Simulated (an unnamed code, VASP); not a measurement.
# AlAs in two plane-wave programs, part 2 of 2

One calculation is typed for both programs; each brings its own data sets. How far apart do they land? The cell is taken from a series of runs on this material, whose earlier steps may have relaxed, scaled, displaced or heated it; both programs get it as it stands.

VASP 6.6.1 and the unnamed code.

So far: The structure; VASP: zone-centre phonons, LDA.

## Step 3: unnamed code: zone-centre phonons, LDA

Level of this step: the unnamed code beside VASP: Kohn-Sham DFT, plane waves, LDA (unnamed code).

The unnamed code runs on its PAW soft_1 files.

The same cell, functional (in two slightly different forms) and mesh now go to the unnamed code, which takes its cutoff from its data sets.

Contents of input.yaml:

```yaml
crystal:
  lattice:
    - [0.0427464391, 2.8561233749, 2.7710285432]
    - [2.8561233749, 0.0427464391, 2.7710285432]
    - [2.8988698139, 2.8988698139, -1.0e-10]
  atoms:
    - { symbol: Al, position: [-0.0022931043, -0.0022931043, 0.0022931043] }
    - { symbol: As, position: [0.7522931043, 0.7522931043, 0.7477068957] }
kpoints:
  mp_grid: { grid: [12, 12, 12] }
hamiltonian:
  xc: lda
  pseudopotentials: { kind: paw, paw: { folder: soft_1 }, xc_functional: pbe }
scf:
  occupations: { method: fixed }
output:
  eigenvalues: true
phonons:
  method: dfpt
```

Launch:

```
> dft run input.yaml --threads 4 --pin off --max-ram 10240MiB --backend cpu --events-out ev --progress --plain --runs-dir out
```

Numbers of over 12 decimals in the logs are rounded to 6 here.

The program printed:

```text
zone centre: on kpoints.mp_grid the ground state, and the responses unless they are solved on pairs of k-points, stand on 476 of the mesh's 1728 k-points, reduced under 2 symmetry operations, with k and −k counted as one. Each operation leaves every solved displacement unchanged or reverses it
Engine: dft, aarch64-unknown-linux-gnu
Pseudopotentials: kind: paw
Pseudopotential: Al, paw, valence charge 3, recommended cutoff 420 eV (normal), soft_1/Al.paw
Pseudopotential: As, paw, valence charge 15, recommended cutoff 420 eV (normal), soft_1/As.paw
Functional definition: SPW92
  exchange = slater_x
  correlation = pw_c
Crystal: 2 atoms, lattice volume = 45.199 Å³
Basis set: ecut = 420 eV, 897 PW (Γ), exchange–correlation on 60×60×60 points (8 copies of the dense FFT grid, shifted against one another)
Bands: 13, of which v1, the nominal top of the filled ones, is band 9 counted from 1 (8 counted from 0)
Symmetry: 4 space group operations
k-points: 476 of 1728 (irreducible under 2 space group operations, time reversal used)
Non-local potential: Al, projectors of the file, l = 0: 2, l = 1: 2, l = 2: 1
Non-local potential: As, projectors of the file, l = 0: 2, l = 1: 2, l = 2: 3, l = 3: 1
PAW form: soft (Blöchl's): semilocal exchange-correlation on the pseudo side does not see the compensation charge
PAW frozen core: Al, regenerated for the run's functional, and the local potential with it (the file was generated under x = pbe(κ = 0.804, μ = 0.219515), c = pbe(β = 0.066725))
PAW frozen core: As, regenerated for the run's functional, and the local potential with it (the file was generated under x = pbe(κ = 0.804, μ = 0.219515), c = pbe(β = 0.066725))
PAW one-centre angular grid: Al, 110 points (default); XC on 64 Gauss nodes
PAW one-centre angular grid: As, 590 points (default); XC on 64 Gauss nodes
Initial density: superposition of atomic densities (chi_scale 0.1, normalization cell, long waves kept (reshape's long-wave potential 0.00 eV rms))
Initial wavefunctions: pseudopotential atomic-orbital guess
Functional: x = slater, c = lda
SCF iter   1: F=—  HF=-5287.742320 eV  |F-HF|=—  |Δ(HF+E_count)|=         —  Δρ=3.73e-2  dr2=7.61e-1  ethr=3.10e-3  ⟨swp⟩=4.6  Hψ=31917  notcnv=0  defer=849
preconditioner: auto → none  [insulator: Δε(μ)=1.689 eV  Ē_g=10.136 eV  n_scr=14 (ndim 8)  ℏωp=15.6 eV  f_vac=0.000  ε∞_Penn≈3.4]
SCF iter   2: F=—  HF=-5287.511188 eV  |F-HF|=—  |Δ(HF+E_count)|=   2.31e-1  Δρ=1.57e-2  dr2=8.25e-2  ethr=3.10e-3  ⟨swp⟩=2.1  Hψ=11428  notcnv=0  defer=853
SCF iter   3: F=—  HF=-5287.486457 eV  |F-HF|=—  |Δ(HF+E_count)|=   2.47e-2  Δρ=4.26e-3  dr2=8.50e-3  ethr=4.58e-4  ⟨swp⟩=2.7  Hψ=11352  notcnv=0  defer=898
SCF iter   4: F=—  HF=-5287.482953 eV  |F-HF|=—  |Δ(HF+E_count)|=   3.50e-3  Δρ=9.06e-4  dr2=2.10e-4  ethr=4.72e-5  ⟨swp⟩=2.0  Hψ=11403  notcnv=0  defer=952
SCF iter   5: F=—  HF=-5287.482908 eV  |F-HF|=—  |Δ(HF+E_count)|=   4.50e-5  Δρ=1.69e-4  dr2=4.95e-6  ethr=1.16e-6  ⟨swp⟩=3.0  Hψ=9144  notcnv=0  defer=952
SCF iter   6: F=—  HF=-5287.482908 eV  |F-HF|=—  |Δ(HF+E_count)|=   3.21e-7  Δρ=2.06e-5  dr2=6.94e-8  ethr=2.75e-8  ⟨swp⟩=2.0  Hψ=10288  notcnv=0
SCF iter   7: F=—  HF=-5287.482908 eV  |F-HF|=—  |Δ(HF+E_count)|=   1.05e-7  Δρ=8.57e-7  dr2=2.28e-10  ethr=3.85e-10  ⟨swp⟩=2.4  Hψ=9998  notcnv=0
SCF iter   8: F=-5287.482908 eV  HF=-5287.482908 eV  |F-HF|=1.82e-12  |Δ(HF+E_count)|=  1.51e-10  Δρ=1.13e-7  dr2=3.06e-12  ethr=1.00e-12  ⟨swp⟩=7.4  Hψ=36538  notcnv=0
SCF 1 converged in 8 iterations: F = -5287.482908 eV  dr2 = 3.06e-12
  greatest PAW one-centre occupation: 0.999 electrons in one spin orbital (limit 2), on the As atom at site 1 (counted from 0), in its partial waves of l = 2
DFPT response loops at Γ: preconditioner auto → none (the input reference at scf.mixing.eps_inf says where Resta's filter doesn't serve); β = 0.50; Broyden in place of MSR1
SCF converged after 8 iterations
Free energy (F): -5287.482908 eV
Harris-Foulkes:  -5287.482908 eV  (|F-HF|=1.82e-12)
Internal energy: -5287.482908 eV  (E = F + TS)
E sigma→0 (E₀):  -5287.482908 eV
Fermi energy:    5.986629 eV
--- Per-component energies (eV) ---
  E_band       = -276.611450
  E_kinetic    = 121.386373
  E_local      = -2384.279792  (includes V_loc(G=0)·N_el)
  E_nonlocal   = -378.942641
  E_hartree    = 1295.598429
  E_xc         = -107.783829
  E_vxc        = -103.720129  (∫ρ·V_xc dr)
  E_paw        = -2377.601155  (= ΣΔE_a)
  E_vpaw       = -122.252058  (= ΣTr[D̂ρ^β])
  E_aug_tail   = -0.000011  (compensation charges beyond the density's cutoff)
  E_ewald      = -1457.991227
  E_core_change = 2.130946  (= ΣΔE_core)
  E_smearing   = -0.000000  (= −TS)
  E_closure    = 0.000000  (closes the sum)
  Σ components = -5287.482908   (vs F -5287.482908, Δ=0.00e0)
--- Band table (eV; the first three rows and the last of 476) ---
  k-point 0: bands = [... 5 lower, -6.0263, 5.7433, 5.9730, 5.9866, 7.7419, 10.0333, 10.1757, 10.3603]
  k-point 1: bands = [... 5 lower, -5.9597, 5.0029, 5.8530, 5.8912, 8.3373, 10.1434, 10.2895, 10.4865]
  k-point 2: bands = [... 5 lower, -5.7659, 3.6900, 5.6910, 5.6916, 8.6842, 10.4803, 10.7408, 10.9856]
  k-point 475: bands = [... 5 lower, -4.0143, 0.5850, 3.4292, 3.7683, 7.1004, 7.9840, 16.0202, 16.1481]
--- Phonons (Γ-DFPT): 4 representative perturbations + reference, on 476 of 1728 k-points (Σ response iterations 13) ---
  k mesh reduced under 2 symmetry operations, with k and −k counted as one. Each operation leaves every solved displacement unchanged or reverses it
  ASR residual: 3.249e-5 → 0.000e0 eV/Å²; symmetrization residual: 2.368e-6 eV/Å²
  ASR residual per site (eV/Å²): 3.25e-5 8.13e-6
  Γ frequencies (cm⁻¹): 0.00 0.00 0.00 348.47 350.21 357.15
  non-analytic LO–TO correction: not included (Born effective charges unavailable; polar crystals: no LO–TO splitting at Γ)
```

The job ended after 28 s (4 threads of Arm Neoverse V2, shared host; peak memory 1 GiB).

## Step 4: Differences

Known differences besides the potentials themselves: the two LDA forms differ slightly; fixed occupations in the unnamed code, narrow Gaussian smearing in VASP; the data sets hold 18 valence electrons in the unnamed code (on its PAW soft_1 files) and 8 in VASP; the cutoff is 420 eV in the unnamed code and 500 eV in VASP; VASP's log shows a relativistic correction to its local exchange, the unnamed code's none. Total energies have different zeros and are not compared.

The two programs side by side:

| quantity | unnamed code | VASP | difference |
| --- | --- | --- | --- |
| optical mode 1 (cm⁻¹) | 348.5 | 351.0 | -0.71 % |
| optical mode 2 (cm⁻¹) | 350.2 | 352.6 | -0.67 % |
| optical mode 3 (cm⁻¹) | 357.1 | 359.7 | -0.71 % |

Modes are paired by rising frequency, not by their patterns, so a pair may set unlike modes beside each other; they are those without the splitting of longitudinal modes.

## Step 5: What came out

```
r.m.s. difference of the optical zone-centre modes, each program's sorted by frequency (zone-centre phonons, LDA) : 2.5 cm⁻¹
difference in optical mode 3 (zone-centre phonons, LDA)                                                           : -0.7 %
```

**Reading.** The r.m.s. difference of the optical zone-centre modes, each program's sorted by frequency is 2.5 cm⁻¹ (zone-centre phonons, LDA). The data sets hold unlike numbers of valence electrons (18 in the unnamed code and 8 in VASP), so part of the differences may come from the potentials. Among the rows given in per cent, the largest difference of the zone-centre phonons, LDA pair is in optical mode 3, -0.7 %. How closely two codes agree says nothing of how well the functional describes the real material.

[Lines on the potential files, build, host, timing and source positions are cut from VASP's logs without a mark.]

[Logs are printed without paths, hosts, clocks, repeated set-up lines and the standing remarks that a program may print on its own settings, such as how far it seeks lower states.]

[Hosts, paths, dates, database ids (printed as entryN), source tags and the programs' standing remarks are cut or masked in the printed files.]

[VASP runs that did not converge can be left out without a line of their own.]
